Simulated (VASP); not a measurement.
# BaWO4 (I4_1/a) in VASP: further runs, part 2 of 2

VASP 6.6.1.

## 4. Single point, PBEsol (14.96 Å³/atom)

This run uses another cell than the first one, of 14.96 Å³/atom.

INCAR

```
SYSTEM = BaWO4
PREC = Accurate
ENCUT = 520
EDIFF = 1E-7
ISMEAR = 0
SIGMA = 0.02
LREAL = .FALSE.
LASPH = .TRUE.
NELM = 80
ALGO = Normal
ISIF = 2
LWAVE = .FALSE.
LCHARG = .FALSE.
GGA = PS
NBANDS = 60
```

KPOINTS

```
regular mesh
0
G
  6 6 6
  0 0 0
```

POSCAR

```
BaWO4
1.0
   -2.7410825578      2.7410825578      5.9732816215
    2.7410825578     -2.7410825578      5.9732816215
    2.7410825578      2.7410825578     -5.9732816215
Ba W O
2 2 8
Direct
    0.2500000000      0.7500000000      0.5000000000
    0.5000000000      0.5000000000      0.0000000000
    0.7500000000      0.2500000000      0.5000000000
    0.0000000000      0.0000000000      0.0000000000
    0.1426322227      0.0613810037      0.3713792819
    0.6900017218      0.7712529408      0.6286207181
    0.0599982782      0.4787470592      0.8713792819
    0.5212529408      0.3926322227      0.5812512190
    0.2287470592      0.8573677773      0.9187487810
    0.9386189963      0.3099982782      0.0812512190
    0.8113810037      0.9400017218      0.4187487810
    0.6073677773      0.1886189963      0.1286207181
```

Potentials or basis: VASP PAW PBE potentials, release 64 (Ba_sv, W_sv, O).

On the command line:

```
$ cat potpaw_PBE.64/Ba_sv/POTCAR potpaw_PBE.64/W_sv/POTCAR potpaw_PBE.64/O/POTCAR > POTCAR
$ mpirun -np 1 vasp_std > vasp.out
```

OUTCAR:

```text
SYSTEM = BaWO4
   PREC = Accurate
   ENCUT = 520
   EDIFF = 1E-7
   ISMEAR = 0
   LREAL = .FALSE.
   LASPH = .TRUE.
   NELM = 80
   ISIF = 2
   GGA = PS

 ion  position               nearest neighbor table
   1  0.250  0.750  0.500-   9 2.61   6 2.61   5 2.61  10 2.61   8 2.65  12 2.65  11 2.65   7 2.65
                             3 3.88   3 3.88   3 3.88   3 3.88   4 4.05   4 4.05   2 4.05   2 4.05
   2  0.500  0.500  0.000-   8 2.61   7 2.61  11 2.61  12 2.61   9 2.65  10 2.65   5 2.65   6 2.65
                             4 3.88   4 3.88   4 3.88   4 3.88   1 4.05   1 4.05   3 4.05   3 4.05
   3  0.750  0.250  0.500-  12 1.78  11 1.78   7 1.78   8 1.78   1 3.88   1 3.88   1 3.88   1 3.88
                             2 4.05   2 4.05   2 4.05   2 4.05
   4  0.000  0.000  0.000-   5 1.78  10 1.78   6 1.78   9 1.78   2 3.88   2 3.88   2 3.88   2 3.88
                             1 4.05   1 4.05   1 4.05   1 4.05
   5  0.143  0.061  0.371-   4 1.78   1 2.61   2 2.65
   6  0.690  0.771  0.629-   4 1.78   1 2.61   2 2.65
   7  0.060  0.479  0.871-   3 1.78   2 2.61   1 2.65
   8  0.521  0.393  0.581-   3 1.78   2 2.61   1 2.65
   9  0.229  0.857  0.919-   4 1.78   1 2.61   2 2.65
  10  0.939  0.310  0.081-   4 1.78   1 2.61   2 2.65
  11  0.811  0.940  0.419-   3 1.78   2 2.61   1 2.65
  12  0.607  0.189  0.129-   3 1.78   2 2.61   1 2.65

  LATTYP: Found a body centered tetragonal cell.
 ALAT       =     5.4821651156
 C/A-ratio  =     2.1791688122

  Lattice vectors:

 A1 = (  -2.7410825578,   2.7410825578,   5.9732816215)
 A2 = (   2.7410825578,  -2.7410825578,   5.9732816215)
 A3 = (   2.7410825578,   2.7410825578,  -5.9732816215)

Analysis of symmetry for initial positions (statically):
=====================================================================
 Subroutine PRICEL returns:
 Original cell was already a primitive cell.

 Routine SETGRP: Setting up the symmetry group for a
 body centered tetragonal supercell.

 Subroutine GETGRP returns: Found  8 space group operations
 (whereof  4 operations were pure point group operations)
 out of a pool of 16 trial point group operations.

The static configuration has the point symmetry S_4 .
 The point group associated with its full space group is C_4h.

Analysis of symmetry for dynamics (positions and initial velocities):
=====================================================================
 Subroutine PRICEL returns:
 Original cell was already a primitive cell.

 Routine SETGRP: Setting up the symmetry group for a
 body centered tetragonal supercell.

 Subroutine GETGRP returns: Found  8 space group operations
 (whereof  4 operations were pure point group operations)
 out of a pool of 16 trial point group operations.

The dynamic configuration has the point symmetry S_4 .
 The point group associated with its full space group is C_4h.

 Subroutine INISYM returns: Found  8 space group operations
 (whereof  4 operations are pure point group operations),
 and found     1 'primitive' translations

----------------------------------------------------------------------------------------

                                     Primitive cell

  volume of cell :     179.5218

  direct lattice vectors                    reciprocal lattice vectors
[... 92 lines left out ...]
   dimension x,y,z NGX =    54 NGY =   54 NGZ =   54
   dimension x,y,z NGXF=   108 NGYF=  108 NGZF=  108
   ions per type =               2   2   8
   NGX,Y,Z   is equivalent  to a cutoff of  12.61, 12.61, 12.61 a.u.
   NGXF,Y,Z  is equivalent  to a cutoff of  25.21, 25.21, 25.21 a.u.
 SYSTEM =  BaWO4
   PREC   = accura    normal or accurate (medium, high low for compatibility)
   ISTART =      0    job   : 0-new  1-cont  2-samecut
   ICHARG =      2    charge: 1-file 2-atom 10-const
   ISPIN  =      1    spin polarized calculation?
   LNONCOLLINEAR =      F non collinear calculations
   LSORBIT =      F    spin-orbit coupling
   LASPH  =      T    aspherical Exc in radial PAW
   ENCUT  =  520.0 eV  38.22 Ry    6.18 a.u.  13.24 13.24 13.24*2*pi/ulx,y,z
   NELM   =     80;   NELMIN=  2; NELMDL= -5     # of ELM steps
   EDIFF  = 0.1E-06   stopping-criterion for ELM
   LREAL  =      F    real-space projection
   EDIFFG = 0.1E-05   stopping-criterion for IOM
   NSW    =      0    number of steps for IOM
   IBRION =     -1    ionic relax: 0-MD 1-quasi-New 2-CG
   NFREE  =      0    steps in history (QN), initial steepest desc. (CG)
   ISIF   =      2    stress and relaxation
   ISYM   =      2    0-nonsym 1-usesym 2-fastsym
   POTIM  = 0.5000    time-step for ionic-motion
   TEBEG  =    0.0;   TEEND  =   0.0 temperature during run
   PSTRESS=    0.0 pullay stress
   NELECT =      96.0000    total number of electrons
   NUPDOWN=      -1.0000    fix difference up-down
   EMIN   =  10.00;   EMAX   =-10.00  energy-range for DOS
   EFERMI =   0.00;   METHOD = LEGACY
   ISMEAR =     0;   SIGMA  =   0.02  broadening in eV -4-tet -1-fermi 0-gaus
   EFERMI_NEDOS =   21; number of points for ismear=-14 and -15
   IALGO  =     38    algorithm
   IMIX   =      4    mixing-type and parameters
     AMIX     =   0.40;   BMIX     =  1.00
     AMIX_MAG =   1.60;   BMIX_MAG =  1.00
  volume/ion in A,a.u.               =      14.96       100.96
  Fermi-wavevector in a.u.,A,eV,Ry     =   1.328800  2.511067 24.023923  1.765708
  Thomas-Fermi vector in A             =   2.458010
   LORBIT       =      0    0 simple, 1 ext, 2 COOP (PROOUT), +10 PAW based schemes
   GGA     = PS    functional components
   LHFCALC =     F    Hartree Fock is set to
   AEXX    =    0.0000 exact exchange contribution
   IVDW    =     0    specifies the selected vdW correction
   LEPSILON=     F    determine dielectric tensor
   LRPA    =     F    only Hartree local field effects (RPA)
 non-spin polarized calculation
 Gauss-broadening in eV      SIGMA  =   0.02
  energy-cutoff  :      520.00
  volume of cell :      179.52
 maximum number of plane-waves:      4854
 NGX is ok and might be reduce to    54
   NGX = 27   NGY = 27   NGZ = 27

 number of electron      96.0000011 magnetization

 Free energy of the ion-electron system (eV)
  ---------------------------------------------------
  ext. energy  EPLUGINS =         0.00000000
  ---------------------------------------------------
  free energy    TOTEN  =      -104.59586159 eV

  energy without entropy =     -104.59586159  energy(sigma->0) =     -104.59586159

 E-fermi :   1.5385     XC(G=0): -10.4592

 val. band max:        1.4026559646   @ k =   0.0000   0.0000   0.0000
 cond. band min:       6.0373433341   @ k =   0.5000   0.5000   0.5000
 fundamental gap:      4.6346873695
 Fermi energy:         1.5384831545

 k-point     1 :       0.0000    0.0000    0.0000
  band No.  band energies     occupation
      1     -71.7842      2.00000
      2     -71.7838      2.00000
      3     -36.2628      2.00000
      4     -36.2628      2.00000
      5     -36.2588      2.00000
      6     -36.2588      2.00000
[... 1501 lines left out ...]
     59       9.0194      0.00000
     60       9.1571      0.00000

 [... further k-points ...]

------------------------ aborting loop because EDIFF is reached ----------------------------------------

  FORCE on cell =-STRESS in cart. coord.  units (eV):
  Direction    XX          YY          ZZ          XY          YZ          ZX
  --------------------------------------------------------------------------------------
  -------------------------------------------------------------------------------------
  Total       11.2499187     11.2499187     11.2535080      0.0000001      0.0000000      0.0000000
  in kB      100.4020899    100.4020899    100.4341228      0.0000006      0.0000000      0.0000000
  external PRESSURE =     100.4127675 kB  Pullay stress =       0.0000000 kB

 VOLUME and BASIS-vectors are now :
 -----------------------------------------------------------------------------
  energy-cutoff  :      520.00
  volume of cell :      179.52
      direct lattice vectors                 reciprocal lattice vectors
    -2.741082558  2.741082558  5.973281621     0.000000000  0.182409683  0.083706082
     2.741082558 -2.741082558  5.973281621     0.182409683  0.000000000  0.083706082
     2.741082558  2.741082558 -5.973281621     0.182409683  0.182409683  0.000000000

 POSITION                                       TOTAL-FORCE (eV/Angst)
 -----------------------------------------------------------------------------------
      2.74108      0.00000      2.98664        -0.000000      0.000000     -0.000000
      0.00000      0.00000      5.97328        -0.000000     -0.000000     -0.000000
      0.00000      2.74108      2.98664        -0.000000      0.000000     -0.000000
      0.00000      0.00000      0.00000        -0.000000     -0.000000     -0.000000
      0.79526      1.24070     -0.99972         0.163250      0.211633     -0.196681
      1.94582      1.50038      4.97356        -0.163250     -0.211633     -0.196681
      3.53635      1.24070     -1.98692         0.163250      0.211633      0.196681
      1.24070      1.94582      1.98692         0.211633     -0.163250     -0.196681
      4.24147      0.79526      0.99972        -0.211633      0.163250      0.196681
     -1.50038      1.94582      6.97301         0.211633     -0.163250      0.196681
      1.50038      0.79526      7.96020        -0.211633      0.163250     -0.196681
     -0.79526      1.50038      3.98637        -0.163250     -0.211633      0.196681
 -----------------------------------------------------------------------------------
    total drift:                               -0.000000     -0.000000      0.000000

  FREE ENERGIE OF THE ION-ELECTRON SYSTEM (eV)
  ---------------------------------------------------
  free  energy   TOTEN  =      -104.5958615906 eV

  energy  without entropy=     -104.5958615906  energy(sigma->0) =     -104.59586159
```

Run time: 23 min. Hardware: 1 thread of Intel Xeon 8259CL, shared host; peak memory 0.6 GiB.

Results:

| Property | Result |
| --- | --- |
| Free energy | -104.5959 eV |
| Pressure | 10.0 GPa |
| Largest force | 0.332 eV/Å |
| Band gap on the k mesh | 4.63 eV (least direct gap 4.71 eV) |

Forces in eV/Å, atoms in the order of the input:
```
Ba   0.000  0.000  0.000
Ba   0.000  0.000  0.000
W    0.000  0.000  0.000
W    0.000  0.000  0.000
O    0.163  0.212 -0.197
O   -0.163 -0.212 -0.197
O    0.163  0.212  0.197
O    0.212 -0.163 -0.197
O   -0.212  0.163  0.197
O    0.212 -0.163  0.197
O   -0.212  0.163 -0.197
O   -0.163 -0.212  0.197
```

Caveat: the cell stands under pressure; the PAW data sets were made with another functional, which shifts forces and pressure a little; spin-orbit coupling is left out, which moves the levels of the heavy elements.

## 5. Single point, PBEsol

This run uses another cell than the first one, of 16.44 Å³/atom.

INCAR

```
SYSTEM = BaWO4
PREC = Accurate ; ENCUT = 520
EDIFF = 1E-6 ; ISMEAR = 0
SIGMA = 0.01 ; LREAL = .FALSE.
LASPH = .TRUE. ; NELM = 100
ALGO = Normal ; ISIF = 2
LWAVE = .FALSE. ; LCHARG = .FALSE.
GGA = PS ; NBANDS = 60
```

KPOINTS is that of step 4.

POSCAR

```
BaWO4
1.0
   -2.8028849111      2.8028849111      6.2761311557
    2.8028849111     -2.8028849111      6.2761311557
    2.8028849111      2.8028849111     -6.2761311557
Ba W O
2 2 8
Direct
    0.2500000000      0.7500000000      0.5000000000
    0.5000000000      0.5000000000      0.0000000000
    0.7500000000      0.2500000000      0.5000000000
    0.0000000000      0.0000000000      0.0000000000
    0.1516880595      0.0489274272      0.3596302628
    0.6892971643      0.7920577966      0.6403697372
    0.0607028357      0.4579422034      0.8596302628
    0.5420577966      0.4016880595      0.6027606323
    0.2079422034      0.8483119405      0.8972393677
    0.9510725728      0.3107028357      0.1027606323
    0.7989274272      0.9392971643      0.3972393677
    0.5983119405      0.2010725728      0.1403697372
```

On the command line:

```
$ cat potpaw_PBE.64/Ba_sv/POTCAR potpaw_PBE.64/W_sv/POTCAR potpaw_PBE.64/O/POTCAR > POTCAR
$ mpirun -np 1 vasp_std > vasp.out
```

Run time: 12 min. Hardware: 1 thread of AMD EPYC 7R13 (Zen 3), shared host; peak memory 0.62 GiB.

It converged, with:

- Free energy: -105.1151 eV
- Pressure: 2.3 GPa
- Largest force: 0.352 eV/Å
- Band gap on the k mesh: 4.69 eV (least direct gap 4.73 eV)

Forces in eV/Å, atoms in the order of the input:
```
Ba   0.000  0.000  0.000
Ba   0.000  0.000  0.000
W    0.000  0.000  0.000
W    0.000  0.000  0.000
O    0.147  0.246 -0.205
O   -0.147 -0.246 -0.205
O    0.147  0.246  0.205
O    0.246 -0.147 -0.205
O   -0.246  0.147  0.205
O    0.246 -0.147  0.205
O   -0.246  0.147 -0.205
O   -0.147 -0.246  0.205
```

Levels at points of the mesh, in eV from the valence-band top:
```
           k point  band 46  band 47  band 48  band 49  band 50  band 51
(0.00, 0.00, 0.00)    -0.28     0.00     0.00     4.73     4.96     5.18
(0.50, 0.00, 0.00)    -0.40    -0.20    -0.12     4.99     5.08     5.16
(0.50, 0.50, 0.00)    -0.35    -0.28    -0.28     4.84     4.84     5.31
(0.50, 0.50, 0.50)    -0.29    -0.10    -0.10     4.69     4.69     5.01
```

Caveat: the PAW data sets were made with another functional, which shifts forces and pressure a little; spin-orbit coupling is left out, which moves the levels of the heavy elements. A k mesh can miss the band edges.

## 6. The runs side by side

```tsv
cell	smearing	gap on the mesh (eV)	pressure (GPa)	largest force (eV/Å)
a = 7.231 Å, angles 135.1, 135.1, 65.3°, 12 atoms, atomic positions A	gaussian 0.02 eV	4.66	7.0	0.34
a = 7.006 Å, angles 134.3, 134.3, 66.7°, 12 atoms, atomic positions B	gaussian 0.02 eV	4.61	13.5	0.32
a = 7.121 Å, angles 134.7, 134.7, 66.0°, 12 atoms, atomic positions C	gaussian 0.02 eV	4.63	10.0	0.33
a = 7.423 Å, angles 135.6, 135.6, 64.6°, 12 atoms, atomic positions D	gaussian 0.01 eV	4.69	2.3	0.35
```

Alike in all rows: task single point; level PBEsol; potentials or basis VASP PAW PBE potentials, release 64 (Ba_sv, W_sv, O); no spin polarisation; k mesh 6 × 6 × 6; cutoff (eV) 520.

Caveats: the PAW data sets were made with another functional, which shifts forces and pressure a little; spin-orbit coupling is left out, which moves the levels of the heavy elements; the cell stands under pressure (at least some runs).

Total energies depend on the potentials used, so only differences within one code and one set of settings carry meaning.
